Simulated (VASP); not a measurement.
# SnAu3 (P6_3/mmc) in VASP: notebook, part 2 of 2

VASP 6.6.1.

## Step 3: Relaxation of shape and atoms at fixed volume, PBEsol (17.96 Å³/atom)

This run uses another cell than the first one, of 17.96 Å³/atom.

The input, INCAR:

```
PREC     = Accurate       # precision mode
ENCUT    = 600            # plane-wave cutoff, eV
EDIFF    = 1E-6           # SCF threshold, eV
ISMEAR   = 0              # smearing method
SIGMA    = 0.1            # smearing width, eV
LREAL    = False          # projectors in reciprocal space
LASPH    = True           # aspherical terms in the spheres
NELM     = 60             # most SCF steps
ALGO     = Fast           # electronic algorithm
ISIF     = 4              # what is computed and relaxed
LWAVE    = False          # write WAVECAR
LCHARG   = False          # write CHGCAR
GGA      = PS             # functional
IBRION   = 2              # ionic algorithm
NSW      = 50             # ionic steps
EDIFFG   = -0.01          # ionic threshold
```

The input, KPOINTS:

```
Automatic mesh
0
Gamma
  6 6 8
```

The input, POSCAR:

```
SnAu3
1.0
    5.7966335484      0.0000000000      0.0000000000
   -2.8983167742      5.0200319093      0.0000000000
    0.0000000000      0.0000000000      4.9388726585
Sn Au
2 6
Direct
    0.3333333333      0.6666666667      0.7500000000
    0.6666666667      0.3333333333      0.2500000000
    0.1650864031      0.3301728062      0.2500000000
    0.6698271938      0.8349135969      0.2500000000
    0.1650864031      0.8349135969      0.2500000000
    0.8349135969      0.6698271938      0.7500000000
    0.3301728062      0.1650864031      0.7500000000
    0.8349135969      0.1650864031      0.7500000000
```

Potentials or basis: VASP PAW PBE potentials, release 64 (Sn_d, Au).

Run with:

```sh
> cat potpaw_PBE.64/Sn_d/POTCAR potpaw_PBE.64/Au/POTCAR > POTCAR
> mpirun -np 1 vasp_std > vasp.out
```

OUTCAR:

```text
PREC = Accurate
   ENCUT = 600
   EDIFF = 1E-6
   ISMEAR = 0
   LREAL = False
   LASPH = True
   NELM = 60
   ISIF = 4
   GGA = PS
   IBRION = 2
   NSW = 50
   EDIFFG = -0.01

 ion  position               nearest neighbor table
   1  0.333  0.667  0.750-   7 2.90   6 2.90   8 2.90   8 2.90   7 2.90   6 2.90   5 2.99   5 2.99
                             3 2.99   3 2.99   4 2.99   4 2.99
   2  0.667  0.333  0.250-   4 2.90   3 2.90   5 2.90   5 2.90   4 2.90   3 2.90   8 2.99   8 2.99
                             6 2.99   6 2.99   7 2.99   7 2.99
   3  0.165  0.330  0.250-   4 2.87   5 2.87   2 2.90   2 2.90   5 2.93   4 2.93   7 2.97   8 2.97
                             7 2.97   8 2.97   1 2.99   1 2.99
   4  0.670  0.835  0.250-   3 2.87   5 2.87   2 2.90   2 2.90   3 2.93   5 2.93   8 2.97   8 2.97
                             6 2.97   6 2.97   1 2.99   1 2.99
   5  0.165  0.835  0.250-   3 2.87   4 2.87   2 2.90   2 2.90   3 2.93   4 2.93   7 2.97   7 2.97
                             6 2.97   6 2.97   1 2.99   1 2.99
   6  0.835  0.670  0.750-   7 2.87   8 2.87   1 2.90   1 2.90   8 2.93   7 2.93   5 2.97   4 2.97
                             5 2.97   4 2.97   2 2.99   2 2.99
   7  0.330  0.165  0.750-   6 2.87   8 2.87   1 2.90   1 2.90   6 2.93   8 2.93   5 2.97   5 2.97
                             3 2.97   3 2.97   2 2.99   2 2.99
   8  0.835  0.165  0.750-   6 2.87   7 2.87   1 2.90   1 2.90   6 2.93   7 2.93   4 2.97   4 2.97
                             3 2.97   3 2.97   2 2.99   2 2.99

  LATTYP: Found a hexagonal cell.
 ALAT       =     5.7966335484
 C/A-ratio  =     0.8520243029

  Lattice vectors:

 A1 = (   5.7966335484,   0.0000000000,   0.0000000000)
 A2 = (  -2.8983167742,   5.0200319093,   0.0000000000)
 A3 = (   0.0000000000,   0.0000000000,   4.9388726585)

Analysis of symmetry for initial positions (statically):
=====================================================================
 Subroutine PRICEL returns:
 Original cell was already a primitive cell.

 Routine SETGRP: Setting up the symmetry group for a
 hexagonal supercell.

 Subroutine GETGRP returns: Found 24 space group operations
 (whereof 12 operations were pure point group operations)
 out of a pool of 24 trial point group operations.
[... 161 lines left out ...]
 non-spin polarized calculation
 RMM-DIIS sequential band-by-band and
 Gauss-broadening in eV      SIGMA  =   0.10
  energy-cutoff  :      600.00
  volume of cell :      143.72
 maximum number of plane-waves:      4838
 NGX is ok and might be reduce to    48
   NGX = 23   NGY = 23   NGZ = 19

--------------------------------------- Ionic step        1  -------------------------------------------

 number of electron      93.9999993 magnetization

 Free energy of the ion-electron system (eV)
  ---------------------------------------------------
  ext. energy  EPLUGINS =         0.00000000
  ---------------------------------------------------
  free energy    TOTEN  =       -32.46354377 eV

  energy without entropy =      -32.45298099  energy(sigma->0) =      -32.45826238

------------------------ aborting loop because EDIFF is reached ----------------------------------------

  FORCE on cell =-STRESS in cart. coord.  units (eV):
  Direction    XX          YY          ZZ          XY          YZ          ZX
  --------------------------------------------------------------------------------------
  -------------------------------------------------------------------------------------
  Total        3.8949502      3.8949502      3.5984750     -0.0000000      0.0000000      0.0000000
  in kB       43.4212523     43.4212523     40.1161204     -0.0000000      0.0000000      0.0000000
  external PRESSURE =      42.3195416 kB  Pullay stress =       0.0000000 kB
[... 71 lines left out ...]
--------------------------------------- Ionic step        3  -------------------------------------------

 number of electron      93.9999992 magnetization

 Free energy of the ion-electron system (eV)
  ---------------------------------------------------
  ext. energy  EPLUGINS =         0.00000000
  ---------------------------------------------------
  free energy    TOTEN  =       -32.46403265 eV

  energy without entropy =      -32.45309072  energy(sigma->0) =      -32.45856168

 E-fermi :  10.1371     XC(G=0): -12.5838

 val. band max:       10.0871378511   @ k =   0.3333   0.1667   0.1250
 cond. band min:      10.1437472011   @ k =   0.1667   0.0000   0.0000
 fundamental gap:      0.0566093500
 Fermi energy:        10.1371278610

 k-point     1 :       0.0000    0.0000    0.0000
  band No.  band energies     occupation
      1     -11.4646      2.00000
      2     -11.4521      2.00000
      3     -11.4426      2.00000
      4     -11.4426      2.00000
      5     -11.4297      2.00000
      6     -11.4297      2.00000
[... 1405 lines left out ...]
     55      15.6225      0.00000
     56      16.8451      0.00000

 [... further k-points ...]

------------------------ aborting loop because EDIFF is reached ----------------------------------------

  FORCE on cell =-STRESS in cart. coord.  units (eV):
  Direction    XX          YY          ZZ          XY          YZ          ZX
  --------------------------------------------------------------------------------------
  -------------------------------------------------------------------------------------
  Total        3.7447421      3.7447421      3.6850975      0.0000000      0.0000000      0.0000000
  in kB       41.7467189     41.7467189     41.0817954      0.0000000      0.0000000      0.0000000
  external PRESSURE =      41.5250777 kB  Pullay stress =       0.0000000 kB
[... 23 lines left out ...]
  FREE ENERGIE OF THE ION-ELECTRON SYSTEM (eV)
  ---------------------------------------------------
  free  energy   TOTEN  =       -32.4640326500 eV

  energy  without entropy=      -32.4530907188  energy(sigma->0) =      -32.45856168

 reached required accuracy - stopping structural energy minimisation
```

OSZICAR:

```text
N       E                     dE             d eps       ncg     rms          rms(c)
DAV:   1     0.115656247712E+04    0.11566E+04   -0.48042E+04  4376   0.248E+03
DAV:   2     0.138315198677E+03   -0.10182E+04   -0.97412E+03  4016   0.727E+02
[... 29 lines left out ...]
DAV:   1    -0.324650982179E+02   -0.11755E-02   -0.89573E-02  4280   0.130E+00    0.163E-01
RMM:   2    -0.324643639360E+02    0.73428E-03   -0.13839E-03  4909   0.229E-01    0.896E-02
RMM:   3    -0.324640184245E+02    0.34551E-03   -0.82314E-04  4800   0.138E-01    0.165E-02
RMM:   4    -0.324640288065E+02   -0.10382E-04   -0.13025E-04  5312   0.679E-02    0.127E-02
RMM:   5    -0.324640322001E+02   -0.33937E-05   -0.39834E-05  5762   0.319E-02    0.333E-03
RMM:   6    -0.324640326500E+02   -0.44990E-06   -0.57785E-06  3732   0.106E-02
   3 F= -.32464033E+02 E0= -.32458562E+02  d E =-.488884E-03
```

CONTCAR:

```text
SnAu3
   1.00000000000000
     5.8031033930309537    0.0000000000000000    0.0000000000000000
    -2.9015516965154768    5.0256349591050702    0.0000000000000000
     0.0000000000000000    0.0000000000000000    4.9278661593686346
  Sn              Au
     2     6
Direct
     0.3333333332999970    0.6666666667000030    0.7500000000000000
     0.6666666667000030    0.3333333332999970    0.2500000000000000
     0.1652981026222775    0.3305962052445550    0.2500000000000000
     0.6694037947554450    0.8347018973777225    0.2500000000000000
     0.1652981026222775    0.8347018973777225    0.2500000000000000
     0.8347018973777225    0.6694037947554450    0.7500000000000000
     0.3305962052445550    0.1652981026222775    0.7500000000000000
     0.8347018973777225    0.1652981026222775    0.7500000000000000

  0.00000000E+00  0.00000000E+00  0.00000000E+00
  0.00000000E+00  0.00000000E+00  0.00000000E+00
  0.00000000E+00  0.00000000E+00  0.00000000E+00
  0.00000000E+00  0.00000000E+00  0.00000000E+00
  0.00000000E+00  0.00000000E+00  0.00000000E+00
  0.00000000E+00  0.00000000E+00  0.00000000E+00
  0.00000000E+00  0.00000000E+00  0.00000000E+00
  0.00000000E+00  0.00000000E+00  0.00000000E+00
```

Wall time 6.6 min (1 thread of Intel Xeon 6975P-C (Granite Rapids), shared host); peak memory 0.48 GiB.

Results:

```yaml
Free_energy: -32.4640 eV
Energy_gained_by_relaxing: 0.1 meV/atom
Ionic_steps: 3
Pressure_after_relaxing: 4.2 GPa
Largest_force_after_relaxing: 0.010 eV/Å
Band_gap_on_the_k_mesh: zero (bands 47 and 48 overlap by 3.05 eV)
```

Forces in eV/Å, atoms in the order of the input:
```
Sn   0.000  0.000  0.000
Sn   0.000  0.000  0.000
Au   0.000 -0.010  0.000
Au   0.008  0.005  0.000
Au  -0.008  0.005  0.000
Au   0.000  0.010  0.000
Au  -0.008 -0.005  0.000
Au   0.008 -0.005  0.000
```

Step by step:
```tsv
step	energy change (eV)	largest force (eV/Å)	pressure (GPa)	volume (Å³)
1	0.0000	0.0236	4.23	143.72
2	-0.0004	0.0056	4.17	143.72
3	-0.0005	0.0095	4.15	143.72
```

Final structure:
```xyz
8
Lattice="5.8031 0.0000 0.0000 -2.9016 5.0256 0.0000 0.0000 0.0000 4.9279" Properties=species:S:1:pos:R:3 pbc="T T T"
Sn    0.0000    3.3504    3.6959
Sn    2.9016    1.6752    1.2320
Au    0.0000    1.6615    1.2320
Au    1.4627    4.1949    1.2320
Au   -1.4627    4.1949    1.2320
Au    2.9016    3.3642    3.6959
Au    1.4389    0.8307    3.6959
Au    4.3642    0.8307    3.6959
```

Levels at points of the mesh, in eV from the Fermi level:
```
           k point  band 45  band 46  band 47  band 48  band 49  band 50
(0.00, 0.00, 0.00)    -1.28    -1.28    -0.34    -0.34    -0.17     2.69
(0.50, 0.00, 0.00)    -0.57    -0.42     0.43     0.79     1.79     2.22
(0.00, 0.00, 0.50)    -1.78    -1.78    -1.63    -1.63     0.60     0.60
(0.50, 0.00, 0.50)    -1.70    -1.70    -0.72    -0.72     3.40     3.40
```

Caveat: the PAW data sets were made with another functional, which shifts forces and pressure a little; spin-orbit coupling is left out, which moves the levels of the heavy elements.

The gap in the log of VASP goes by the Fermi energy; the results here count the filled bands.